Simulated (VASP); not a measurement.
A run of VASP 6.6.1:

INCAR

```
SYSTEM = YTe
ALGO = Fast
EDIFF = 1E-7
ENCUT = 520
GGA = PE
ISIF = 2
ISMEAR = 0
ISYM = 0
LASPH = .TRUE.
LCHARG = .FALSE.
LREAL = .FALSE.
LWAVE = .FALSE.
NBANDS = 16
NELM = 100
PREC = Accurate
SIGMA = 0.1
```

The input KPOINTS:

```
k-points
0
G
  8 8 11
  0 0 0
```

POSCAR

```
YTe
1.0
    4.3614332727      0.0000000000      0.0000000000
    0.0000000000      4.3614332727      0.0000000000
    2.1807166363      2.1807166363      3.0839990428
Y Te
1 1
Direct
    0.0000000000      0.0000000000      0.0000000000
    0.5000000000      0.5000000000      0.0000000000
```

Potentials or basis: VASP PAW PBE potentials, release 64 (Y_sv, Te).

Run with:

```sh
$ cat potpaw_PBE.64/Y_sv/POTCAR potpaw_PBE.64/Te/POTCAR > POTCAR
$ mpirun -np 1 vasp_std > vasp.out
```

Hardware: 1 thread of Intel(R) Xeon(R) Platinum 8488C (Sapphire Rapids) (shared host).

How long does it take, and how much memory?

Run time: 5.2 min on 1 thread of Intel(R) Xeon(R) Platinum 8488C (Sapphire Rapids), on a shared host, peak memory 0.5 GiB. Counts: scf iterations 22, k points 354.
